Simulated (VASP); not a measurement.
# TbSe (Fm-3m) in VASP: further runs

Aim: see how the results for TbSe move with the level of theory and the settings. Levels: PBE, LDA. Tasks: single point.

Everything below comes from runs of VASP 6.6.1. Logs are shortened: lines on timing, memory, paths and dates and some standing lists are left out, and cuts for length are marked.

### 1 The structure

The structure is cubic, space group Fm-3m (No. 225). Conventional cell: a = 5.741 Å, b = 5.741 Å, c = 5.741 Å, α = 90.00°, β = 90.00°, γ = 90.00°. Tb (site symmetry m-3m) is surrounded by 6 Se at 2.87 Å. Se (site symmetry m-3m) is surrounded by 6 Tb at 2.87 Å.

### 2 Single point, PBE, collinear spin, ferromagnetic start

INCAR reads:

```
SYSTEM = TbSe
PREC = Accurate
ENCUT = 520
EDIFF = 1E-6
ISMEAR = -1
SIGMA = 0.05
LREAL = .False.
LASPH = .True.
NELM = 150
ALGO = Normal
ISIF = 2
LWAVE = .False.
LCHARG = .False.
ISPIN = 2
MAGMOM = 7.5 0
LORBIT = 11
LMAXMIX = 6
GGA = PE
```

KPOINTS reads:

```
regular mesh
0
Gamma
  8 8 8
  0 0 0
```

POSCAR reads:

```
TbSe
1.0
    0.0000000000      2.8705000000      2.8705000000
    2.8705000000      0.0000000000      2.8705000000
    2.8705000000      2.8705000000      0.0000000000
Tb Se
1 1
Direct
    0.0000000000      0.0000000000      0.0000000000
    0.5000000000      0.5000000000      0.5000000000
```

Potentials or basis: VASP PAW PBE potentials, release 64 (Tb, Se).

The run is started by

```console
$ cat potpaw_PBE.64/Tb/POTCAR potpaw_PBE.64/Se/POTCAR > POTCAR
$ mpirun -np 1 vasp_std > vasp.out
```

OUTCAR:

```text
SYSTEM = TbSe
   PREC = Accurate
   ENCUT = 520
   EDIFF = 1E-6
   ISMEAR = -1
   LREAL = .False.
   LASPH = .True.
   NELM = 150
   ISIF = 2
   ISPIN = 2
   LORBIT = 11
   GGA = PE

 ion  position               nearest neighbor table
   1  0.000  0.000  0.000-   2 2.87   2 2.87   2 2.87   2 2.87   2 2.87   2 2.87
   2  0.500  0.500  0.500-   1 2.87   1 2.87   1 2.87   1 2.87   1 2.87   1 2.87

  LATTYP: Found a face centered cubic cell.
 ALAT       =     5.7410000000

  Lattice vectors:

 A1 = (   0.0000000000,   2.8705000000,   2.8705000000)
 A2 = (   2.8705000000,   0.0000000000,   2.8705000000)
 A3 = (   2.8705000000,   2.8705000000,   0.0000000000)

Analysis of symmetry for initial positions (statically):
=====================================================================
 Subroutine PRICEL returns:
 Original cell was already a primitive cell.

 Routine SETGRP: Setting up the symmetry group for a
 face centered cubic supercell.

 Subroutine GETGRP returns: Found 48 space group operations
 (whereof 48 operations were pure point group operations)
 out of a pool of 48 trial point group operations.

The static configuration has the point symmetry O_h .

Analysis of symmetry for dynamics (positions and initial velocities):
=====================================================================
 Subroutine PRICEL returns:
 Original cell was already a primitive cell.

 Routine SETGRP: Setting up the symmetry group for a
 face centered cubic supercell.

 Subroutine GETGRP returns: Found 48 space group operations
 (whereof 48 operations were pure point group operations)
 out of a pool of 48 trial point group operations.

The dynamic configuration has the point symmetry O_h .

Analysis of structural, dynamic, and magnetic symmetry:
=====================================================================
 Subroutine PRICEL returns:
 Original cell was already a primitive cell.

 Routine SETGRP: Setting up the symmetry group for a
 face centered cubic supercell.

 Subroutine GETGRP returns: Found 48 space group operations
 (whereof 48 operations were pure point group operations)
 out of a pool of 48 trial point group operations.

The overall configuration has the point symmetry O_h .

 Subroutine INISYM returns: Found 48 space group operations
[... 110 lines left out ...]
   EMIN   =  10.00;   EMAX   =-10.00  energy-range for DOS
   EFERMI =   0.00;   METHOD = LEGACY
   ISMEAR =    -1;   SIGMA  =   0.05  broadening in eV -4-tet -1-fermi 0-gaus
   EFERMI_NEDOS =   21; number of points for ismear=-14 and -15
   IALGO  =     38    algorithm
   IMIX   =      4    mixing-type and parameters
     AMIX     =   0.40;   BMIX     =  1.00
     AMIX_MAG =   1.60;   BMIX_MAG =  1.00
  volume/ion in A,a.u.               =      23.65       159.61
  Fermi-wavevector in a.u.,A,eV,Ry     =   1.323591  2.501225 23.835969  1.751894
  Thomas-Fermi vector in A             =   2.453188
   LORBIT       =     11    0 simple, 1 ext, 2 COOP (PROOUT), +10 PAW based schemes
   GGA     = PE    functional components
   LHFCALC =     F    Hartree Fock is set to
   AEXX    =    0.0000 exact exchange contribution
   IVDW    =     0    specifies the selected vdW correction
   LEPSILON=     F    determine dielectric tensor
   LRPA    =     F    only Hartree local field effects (RPA)
 spin polarized calculation
  energy-cutoff  :      520.00
  volume of cell :       47.30
 maximum number of plane-waves:      1288
   NGX = 15   NGY = 15   NGZ = 15

 number of electron      24.9999998 magnetization       5.5725772

 Free energy of the ion-electron system (eV)
  ---------------------------------------------------
  ext. energy  EPLUGINS =         0.00000000
  ---------------------------------------------------
  free energy    TOTEN  =       -16.78071287 eV

  energy without entropy =      -16.70894241  energy(sigma->0) =      -16.74482764

 E-fermi :   5.4596     XC(G=0): -10.5560

 val. band max:        5.4543164889   @ k =  -0.1250   0.1250   0.0000
 cond. band min:       5.4630661541   @ k =   0.2500   0.1250   0.0000
 fundamental gap:      0.0087496652
 Fermi energy:         5.4596447109

 spin component 1

 k-point     1 :       0.0000    0.0000    0.0000
  band No.  band energies     occupation
      1     -40.8286      1.00000
      2     -17.4968      1.00000
      3     -17.4968      1.00000
      4     -17.4968      1.00000
      5      -9.4318      1.00000
      6       1.0243      1.00000
[... 541 lines left out ...]
     19       9.6572      0.00000
     20      10.1499      0.00000

 [... further k-points ...]

 spin component 2

 k-point     1 :       0.0000    0.0000    0.0000
  band No.  band energies     occupation
      1     -38.3528      1.00000
      2     -15.7400      1.00000
      3     -15.7400      1.00000
      4     -15.7400      1.00000
      5      -9.4153      1.00000
      6       2.5253      1.00000
[... 541 lines left out ...]
     19      10.1891      0.00000
     20      10.7045      0.00000

 [... further k-points ...]
[... 5 lines left out ...]
  --------------------------------------------------------------------------------------
  -------------------------------------------------------------------------------------
  Total        1.2568665      1.2568665      1.2568665     -0.0000000      0.0000000      0.0000000
  in kB       42.5693561     42.5693561     42.5693561     -0.0000000      0.0000000      0.0000000
  external PRESSURE =      42.5693561 kB  Pullay stress =       0.0000000 kB

 VOLUME and BASIS-vectors are now :
 -----------------------------------------------------------------------------
  energy-cutoff  :      520.00
  volume of cell :       47.30
      direct lattice vectors                 reciprocal lattice vectors
     0.000000000  2.870500000  2.870500000    -0.174185682  0.174185682  0.174185682
     2.870500000  0.000000000  2.870500000     0.174185682 -0.174185682  0.174185682
     2.870500000  2.870500000  0.000000000     0.174185682  0.174185682 -0.174185682

 POSITION                                       TOTAL-FORCE (eV/Angst)
 -----------------------------------------------------------------------------------
      0.00000      0.00000      0.00000         0.000000     -0.000000      0.000000
      2.87050      2.87050      2.87050         0.000000      0.000000      0.000000
 -----------------------------------------------------------------------------------
    total drift:                               -0.000000      0.000000      0.000000

  FREE ENERGIE OF THE ION-ELECTRON SYSTEM (eV)
  ---------------------------------------------------
  free  energy   TOTEN  =       -16.7807128712 eV

  energy  without entropy=      -16.7089424096  energy(sigma->0) =      -16.74482764

 total charge

# of ion       s       p       d       f       tot
--------------------------------------------------
    1        2.022   5.648   0.482   8.242  16.394
    2        1.432   2.496   0.041   0.000   3.968
--------------------------------------------------
tot          3.454   8.144   0.523   8.242  20.362

 magnetization (x)

# of ion       s       p       d       f       tot
--------------------------------------------------
    1       -0.006  -0.055   0.023   5.541   5.503
    2       -0.002  -0.014  -0.003   0.000  -0.019
--------------------------------------------------
tot         -0.008  -0.069   0.019   5.541   5.483
```

OSZICAR:

```text
N       E                     dE             d eps       ncg     rms          rms(c)
DAV:   1     0.152296833776E+03    0.15230E+03   -0.94238E+03  2996   0.586E+03
[... 36 lines left out ...]
DAV:  38    -0.167807110210E+02    0.69451E-04   -0.18674E-04  3676   0.335E-01    0.705E-02
DAV:  39    -0.167807157433E+02   -0.47224E-05   -0.11105E-04  4320   0.126E-01    0.168E-01
DAV:  40    -0.167807173494E+02   -0.16061E-05   -0.16760E-05  3896   0.437E-02    0.167E-01
DAV:  41    -0.167807185975E+02   -0.12481E-05   -0.39344E-06  1960   0.711E-02    0.115E-01
DAV:  42    -0.167807159729E+02    0.26246E-05   -0.27665E-06  2344   0.232E-02    0.905E-02
DAV:  43    -0.167807136923E+02    0.22806E-05   -0.24287E-06  2464   0.329E-02    0.427E-02
DAV:  44    -0.167807128712E+02    0.82105E-06   -0.29171E-06  2480   0.334E-02
   1 F= -.16780713E+02 E0= -.16744828E+02  d E =-.717705E-01  mag=     5.5724
```

stdout:

```text
POSCAR found type information on POSCAR TbSe
 POSCAR found :  2 types and       2 ions
 scaLAPACK will be used
 LDA part: xc-table for (Slater+PW92), standard interpolation
 POSCAR, INCAR and KPOINTS ok, starting setup
 FFT: planning ... GRIDC
 FFT: planning ... GRID_SOFT
 FFT: planning ... GRID
 WAVECAR not read
 entering main loop
```

Run time: 3.3 min. Hardware: 1 thread of Intel Xeon Platinum 8488C (Sapphire Rapids), shared host; peak memory 0.24 GiB.

Results:

| Quantity | Value |
| --- | --- |
| Free energy | -16.7807 eV |
| Pressure | 4.3 GPa |
| Band gap on the k mesh | none (metal or under the smearing width) |
| Net moment | 5.57 μB per cell |
| Site moments | Tb +5.50; Se -0.02 μB |
| Valence electrons inside the program's atomic spheres | Tb 16.39; Se 3.97 |

Caveat: the magnetic or orbital state may not be the lowest; spin-orbit coupling is left out, which moves the levels of the heavy elements; without U or exact exchange the f levels are misplaced, which can shift volumes. With open d or f shells a metallic result of PBE can be an artefact of self-interaction; +U or a hybrid may open a gap.

### 3 Single point, LDA, collinear spin, ferromagnetic start

INCAR reads:

```
PREC     = Accurate       # precision mode
ENCUT    = 900            # plane-wave cutoff, eV
EDIFF    = 1E-8           # SCF threshold, eV
ISMEAR   = 0              # smearing method
SIGMA    = 0.02           # smearing width, eV
LREAL    = F              # projectors in reciprocal space
LASPH    = T              # aspherical terms in the spheres
NELM     = 100            # most SCF steps
ALGO     = Normal         # electronic algorithm
ISIF     = 2              # what is computed and relaxed
LWAVE    = F              # write WAVECAR
LCHARG   = F              # write CHGCAR
ISPIN    = 2              # spin polarisation
MAGMOM   = 6 0            # initial moments
LORBIT   = 11             # projections on sites
LMAXMIX  = 6              # l up to which the mixer works
GGA      = CA             # functional
ADDGRID  = F
```

KPOINTS reads:

```
Automatic mesh
0
Gamma
  8 8 8
```

POSCAR is that of step 2.

Potentials or basis: VASP PAW PBE potentials, release 64 (Tb, Se).

The run is started by

```console
$ cat potpaw_PBE.64/Tb/POTCAR potpaw_PBE.64/Se/POTCAR > POTCAR
$ mpirun -np 1 vasp_std > vasp.out
```

It took 3.8 min on 1 thread of Intel Xeon 6975P-C (Granite Rapids), shared host; peak memory 0.29 GiB.

It converged, with:

```yaml
Free_energy: -17.8293 eV
Pressure: -2.8 GPa
Band_gap_on_the_k_mesh: none (metal or under the smearing width)
Net_moment: 5.52 μB per cell
Site_moments: Tb +5.51; Se -0.02 μB
Valence_electrons_inside_the_program's_atomic_spheres: Tb 16.37; Se 3.95
```

Levels at points of the mesh, in eV from the Fermi level:
Spin up:
```csv
k point,band 12,band 13,band 14,band 15,band 16,band 17,band 18,band 19
"(0.00, 0.00, 0.00)",-3.74,-2.01,-2.01,-2.01,0.28,0.28,0.28,1.07
"(0.50, 0.00, 0.00)",-3.81,-3.81,-3.81,-3.74,2.56,3.06,3.06,3.06
"(0.50, 0.50, 0.00)",-3.81,-3.80,-2.79,-2.79,-1.74,2.39,2.84,4.12
```
Spin down:
| k point | band 7 | band 8 | band 9 | band 10 | band 11 | band 12 |
| --- | --- | --- | --- | --- | --- | --- |
| (0.00, 0.00, 0.00) | -2.81 | -2.81 | -0.01 | 0.15 | 0.15 | 0.15 |
| (0.50, 0.00, 0.00) | -4.40 | -4.40 | -0.10 | -0.02 | -0.02 | 0.12 |
| (0.50, 0.50, 0.00) | -3.34 | -3.34 | -1.55 | 0.02 | 0.07 | 0.08 |

Caveat: the magnetic or orbital state may not be the lowest; the PAW data sets were made with another functional, which shifts forces and pressure a little; spin-orbit coupling is left out, which moves the levels of the heavy elements; without U or exact exchange the f levels are misplaced, which can shift volumes. The state reached can hang on the start; a lower one may exist.

### 4 Single point, LDA, collinear spin, ferromagnetic start

Changes to INCAR since step 3:

```diff
@@ -1,6 +1,6 @@
 PREC     = Accurate       # precision mode
-ENCUT    = 900            # plane-wave cutoff, eV
-EDIFF    = 1E-8           # SCF threshold, eV
+ENCUT    = 220            # plane-wave cutoff, eV
+EDIFF    = 1E-6           # SCF threshold, eV
 ISMEAR   = 0              # smearing method
-SIGMA    = 0.02           # smearing width, eV
+SIGMA    = 0.05           # smearing width, eV
 LREAL    = F              # projectors in reciprocal space
```

KPOINTS reads:

```
Automatic mesh
0
Gamma
  2 2 2
```

POSCAR is that of step 3.

The run is started by

```console
$ cat potpaw_PBE.64/Tb/POTCAR potpaw_PBE.64/Se/POTCAR > POTCAR
$ mpirun -np 1 vasp_std > vasp.out
```

Wall time 6.8 s (1 thread of Intel Xeon 6975P-C (Granite Rapids), shared host); peak memory 0.13 GiB.

The run converged, but a check on its numbers failed (symmetry, net force, bounds or a known fault of this set-up), so they aren't taken as properties of the crystal.

Caveat: the k mesh is coarse (spacing up to 0.95 Å⁻¹), so the values aren't converged; the cutoff lies under the usual one of these potentials, so the numbers hold a large basis-set error; the magnetic or orbital state may not be the lowest; the PAW data sets were made with another functional, which shifts forces and pressure a little; spin-orbit coupling is left out, which moves the levels of the heavy elements; without U or exact exchange the f levels are misplaced, which can shift volumes.

### 5 Single point, LDA, collinear spin, ferromagnetic start

Changes to INCAR since step 4:

```diff
@@ -1,3 +1,3 @@
 PREC     = Accurate       # precision mode
-ENCUT    = 220            # plane-wave cutoff, eV
+ENCUT    = 340            # plane-wave cutoff, eV
 EDIFF    = 1E-6           # SCF threshold, eV
```

KPOINTS is that of step 4.

POSCAR is that of step 4.

The run is started by

```console
$ cat potpaw_PBE.64/Tb/POTCAR potpaw_PBE.64/Se/POTCAR > POTCAR
$ mpirun -np 1 vasp_std > vasp.out
```

It took 8.7 s on 1 thread of Intel Xeon 6975P-C (Granite Rapids), shared host; peak memory 0.14 GiB.

These settings aren't checked as converged: the numbers below hold their error.

What came out:

```yaml
Free_energy: -17.6138 eV
Band_gap_on_the_k_mesh: none (metal or under the smearing width)
Net_moment: 5.75 μB per cell
Site_moments: Tb +5.60; Se +0.05 μB
Valence_electrons_inside_the_program's_atomic_spheres: Tb 16.30; Se 4.00
```

Caveat: the k mesh is coarse (spacing up to 0.95 Å⁻¹), so the values aren't converged; the cutoff is under 1.25 times the usual one of these potentials, so pressure, stress and relaxed cells hold a basis-set (Pulay) error; the magnetic or orbital state may not be the lowest; the PAW data sets were made with another functional, which shifts forces and pressure a little; spin-orbit coupling is left out, which moves the levels of the heavy elements; without U or exact exchange the f levels are misplaced, which can shift volumes.

### 6 For comparison

An earlier run on the cell as given: functional PBE; potentials or basis VASP PAW PBE potentials, release 64 (Tb, Se); cutoff 520 eV; k mesh 8 × 8 × 8; occupations fermi-dirac, width 0.05 eV; collinear spin, ferromagnetic start; starting moments [6.0, 0.0] μB.

- Pressure: 4.5 GPa
- Band gap on the k mesh: none (metal or under the smearing width)
- Net moment: 5.60 μB per cell
- Site moments: Tb +5.52; Se -0.02 μB
- Valence electrons inside the program's atomic spheres: Tb 16.39; Se 3.97
